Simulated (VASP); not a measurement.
# ZnHg3 (Pm-3m) in VASP: single point with PBEsol

Aim: the single point of ZnHg3 with PBEsol.

Everything below comes from runs of VASP 6.6.1. Logs are shortened: lines on timing, memory, paths and dates and some standing lists are left out, and cuts for length are marked.

### Step 1. The cell of the first run

Symmetry: Pm-3m, No. 221, cubic system. Conventional cell: a = 4.563 Å, b = 4.563 Å, c = 4.563 Å, α = 90.00°, β = 90.00°, γ = 90.00°. Within 4.2 Å of Zn (site symmetry m-3m) lie 12 Hg at 3.23 Å. Hg (site symmetry 4/mmm) has 4 Zn at 3.23 Å and 8 Hg at 3.23 Å within 4.2 Å.

### Step 2. Single point, PBEsol

The input, POSCAR:

```
ZnHg3
1.0
    4.5632310000      0.0000000000      0.0000000000
    0.0000000000      4.5632310000      0.0000000000
    0.0000000000      0.0000000000      4.5632310000
Zn Hg
1 3
Direct
    0.5000000000      0.5000000000      0.5000000000
    0.5000000000      0.0000000000      0.0000000000
    0.0000000000      0.5000000000      0.0000000000
    0.0000000000      0.0000000000      0.5000000000
```

The input, INCAR.step1:

```
PREC = Accurate
ENCUT = 400
EDIFF = 1E-6
ISMEAR = 0
SIGMA = 0.1
LREAL = False
LASPH = True
NELM = 120
ALGO = Normal
ISIF = 2
LWAVE = False
LCHARG = True
GGA = PS
NBANDS = 32
GGA_COMPAT = False
NEDOS = 2001
LORBIT = 11
```

The input, KPOINTS.step1:

```
Automatic mesh
0
Gamma
  6 6 6
```

The input, INCAR.step2:

```
PREC = Accurate
ENCUT = 400
EDIFF = 1E-6
ISMEAR = -5
SIGMA = 0.1
LREAL = False
LASPH = True
NELM = 120
ALGO = Normal
ISIF = 2
LWAVE = False
LCHARG = False
GGA = PS
LORBIT = 11
NBANDS = 32
NEDOS = 1001
ICHARG = 11
GGA_COMPAT = False
```

The input, KPOINTS.step2:

```
Automatic mesh
0
Gamma
  9 9 9
```

Potentials or basis: VASP PAW PBE potentials, release 64 (Zn, Hg).

On the command line:

```console
$ cat potpaw_PBE.64/Zn/POTCAR potpaw_PBE.64/Hg/POTCAR > POTCAR
$ cp INCAR.step1 INCAR
$ cp KPOINTS.step1 KPOINTS
$ mpirun -np 1 vasp_std > vasp.out
$ cp INCAR.step2 INCAR
$ cp KPOINTS.step2 KPOINTS
$ mpirun -np 1 vasp_std > vasp.out
```

OUTCAR:

```text
PREC = Accurate
   ENCUT = 400
   EDIFF = 1E-6
   ISMEAR = -5
   LREAL = False
   LASPH = True
   NELM = 120
   ISIF = 2
   GGA = PS
   LORBIT = 11
   ICHARG = 11

 ion  position               nearest neighbor table
   1  0.500  0.500  0.500-   2 3.23   3 3.23   4 3.23   2 3.23   3 3.23   2 3.23   4 3.23   2 3.23
                             3 3.23   4 3.23   3 3.23   4 3.23
   2  0.500  0.000  0.000-   1 3.23   3 3.23   4 3.23   1 3.23   4 3.23   1 3.23   3 3.23   1 3.23
                             3 3.23   4 3.23   4 3.23   3 3.23
   3  0.000  0.500  0.000-   1 3.23   2 3.23   4 3.23   1 3.23   4 3.23   2 3.23   4 3.23   4 3.23
                             1 3.23   2 3.23   1 3.23   2 3.23
   4  0.000  0.000  0.500-   1 3.23   2 3.23   3 3.23   2 3.23   3 3.23   1 3.23   3 3.23   3 3.23
                             1 3.23   2 3.23   2 3.23   1 3.23

  LATTYP: Found a simple cubic cell.
 ALAT       =     4.5632310000

  Lattice vectors:

 A1 = (   4.5632310000,   0.0000000000,   0.0000000000)
 A2 = (   0.0000000000,   4.5632310000,   0.0000000000)
 A3 = (   0.0000000000,   0.0000000000,   4.5632310000)

Analysis of symmetry for initial positions (statically):
=====================================================================
 Subroutine PRICEL returns:
 Original cell was already a primitive cell.

 Routine SETGRP: Setting up the symmetry group for a
 simple cubic supercell.

 Subroutine GETGRP returns: Found 48 space group operations
 (whereof 48 operations were pure point group operations)
 out of a pool of 48 trial point group operations.

The static configuration has the point symmetry O_h .

Analysis of symmetry for dynamics (positions and initial velocities):
=====================================================================
 Subroutine PRICEL returns:
 Original cell was already a primitive cell.

 Routine SETGRP: Setting up the symmetry group for a
 simple cubic supercell.

 Subroutine GETGRP returns: Found 48 space group operations
 (whereof 48 operations were pure point group operations)
 out of a pool of 48 trial point group operations.

The dynamic configuration has the point symmetry O_h .

 Subroutine INISYM returns: Found 48 space group operations
 (whereof 48 operations are pure point group operations),
 and found     1 'primitive' translations

----------------------------------------------------------------------------------------

                                     Primitive cell

  volume of cell :      95.0205
[... 99 lines left out ...]
   IBRION =     -1    ionic relax: 0-MD 1-quasi-New 2-CG
   NFREE  =      0    steps in history (QN), initial steepest desc. (CG)
   ISIF   =      2    stress and relaxation
   ISYM   =      2    0-nonsym 1-usesym 2-fastsym
   POTIM  = 0.5000    time-step for ionic-motion
   TEBEG  =    0.0;   TEEND  =   0.0 temperature during run
   PSTRESS=    0.0 pullay stress
   NELECT =      48.0000    total number of electrons
   NUPDOWN=      -1.0000    fix difference up-down
   EMIN   =  10.00;   EMAX   =-10.00  energy-range for DOS
   EFERMI =   0.00;   METHOD = LEGACY
   ISMEAR =    -5;   SIGMA  =   0.10  broadening in eV -4-tet -1-fermi 0-gaus
   EFERMI_NEDOS =   21; number of points for ismear=-14 and -15
   IALGO  =     38    algorithm
   IMIX   =      4    mixing-type and parameters
     AMIX     =   0.40;   BMIX     =  1.00
     AMIX_MAG =   1.60;   BMIX_MAG =  1.00
  volume/ion in A,a.u.               =      23.76       160.31
  Fermi-wavevector in a.u.,A,eV,Ry     =   1.303815  2.463854 23.129016  1.699935
  Thomas-Fermi vector in A             =   2.434793
   LORBIT       =     11    0 simple, 1 ext, 2 COOP (PROOUT), +10 PAW based schemes
   GGA     = PS    functional components
   LHFCALC =     F    Hartree Fock is set to
   AEXX    =    0.0000 exact exchange contribution
   IVDW    =     0    specifies the selected vdW correction
   LEPSILON=     F    determine dielectric tensor
   LRPA    =     F    only Hartree local field effects (RPA)
 non-spin polarized calculation
 Fermi weights with tetrahedron method with Bloechl corrections
  energy-cutoff  :      400.00
  volume of cell :       95.02
 maximum number of plane-waves:      1751
 NGX is ok and might be reduce to    30

 number of electron      47.9999954 magnetization

 Free energy of the ion-electron system (eV)
  ---------------------------------------------------
  ext. energy  EPLUGINS =         0.00000000
  ---------------------------------------------------
  free energy    TOTEN  =        -2.72888142 eV

  energy without entropy =       -2.72888142  energy(sigma->0) =       -2.72888142

 E-fermi :   1.9038     XC(G=0): -10.6588

 val. band max:        2.2401197764   @ k =   0.2222   0.0000   0.0000
 cond. band min:       1.9104448589   @ k =   0.4444   0.4444   0.4444
 fundamental gap:     -0.3296749175
 Fermi energy:         1.9038252143

 k-point     1 :       0.0000    0.0000    0.0000
  band No.  band energies     occupation
      1      -6.7034      2.00000
      2      -5.7860      2.00000
      3      -5.6287      2.00000
      4      -5.6287      2.00000
      5      -5.6287      2.00000
      6      -5.5249      2.00000
[... 829 lines left out ...]
     31       9.4205      0.00000
     32      10.3991      0.00000

 [... further k-points ...]
[... 5 lines left out ...]
  --------------------------------------------------------------------------------------
  -------------------------------------------------------------------------------------
  Total       -1.7965667     -1.7965667     -1.7965667      0.0000000      0.0000000     -0.0000000
  in kB      -30.2926003    -30.2926003    -30.2926003      0.0000000      0.0000000     -0.0000000
  external PRESSURE =     -30.2926003 kB  Pullay stress =       0.0000000 kB

 VOLUME and BASIS-vectors are now :
 -----------------------------------------------------------------------------
  energy-cutoff  :      400.00
  volume of cell :       95.02
      direct lattice vectors                 reciprocal lattice vectors
     4.563231000  0.000000000  0.000000000     0.219142971  0.000000000  0.000000000
     0.000000000  4.563231000  0.000000000     0.000000000  0.219142971  0.000000000
     0.000000000  0.000000000  4.563231000     0.000000000  0.000000000  0.219142971

 POSITION                                       TOTAL-FORCE (eV/Angst)
 -----------------------------------------------------------------------------------
      2.28162      2.28162      2.28162         0.000000      0.000000      0.000000
      2.28162      0.00000      0.00000         0.000000      0.000000      0.000000
      0.00000      2.28162      0.00000         0.000000      0.000000      0.000000
      0.00000      0.00000      2.28162         0.000000      0.000000      0.000000
 -----------------------------------------------------------------------------------
    total drift:                               -0.000000      0.000000      0.000000

  FREE ENERGIE OF THE ION-ELECTRON SYSTEM (eV)
  ---------------------------------------------------
  free  energy   TOTEN  =        -2.7288814159 eV

  energy  without entropy=       -2.7288814159  energy(sigma->0) =       -2.72888142

 total charge

# of ion       s       p       d       tot
------------------------------------------
    1        0.660   0.171   9.738  10.568
    2        0.890   0.225   9.310  10.425
    3        0.890   0.225   9.310  10.425
    4        0.890   0.225   9.310  10.425
--------------------------------------------------
tot          3.331   0.847  37.667  41.845
```

OUTCAR.step1:

```text
PREC = Accurate
   ENCUT = 400
   EDIFF = 1E-6
   ISMEAR = 0
   LREAL = False
   LASPH = True
   NELM = 120
   ISIF = 2
   GGA = PS
[... 928 lines left out ...]
    total drift:                                0.000000     -0.000000      0.000000

  FREE ENERGIE OF THE ION-ELECTRON SYSTEM (eV)
  ---------------------------------------------------
  free  energy   TOTEN  =        -2.7130284869 eV

  energy  without entropy=       -2.7022477607  energy(sigma->0) =       -2.70763812

 total charge

# of ion       s       p       d       tot
------------------------------------------
    1        0.659   0.173   9.738  10.570
    2        0.881   0.229   9.310  10.420
    3        0.881   0.229   9.310  10.420
    4        0.881   0.229   9.310  10.420
--------------------------------------------------
tot          3.303   0.861  37.666  41.830
```

Wall time 69 s (1 thread of Intel Xeon (Emerald Rapids), shared host); peak memory 0.2 GiB.

What came out:

| Item | Value |
| --- | --- |
| Valence electrons inside the program's atomic spheres | Zn 10.57; Hg 10.43 |

Caveat: the PAW data sets were made with another functional, which shifts forces and pressure a little; spin-orbit coupling is left out, which moves the levels of the heavy elements.
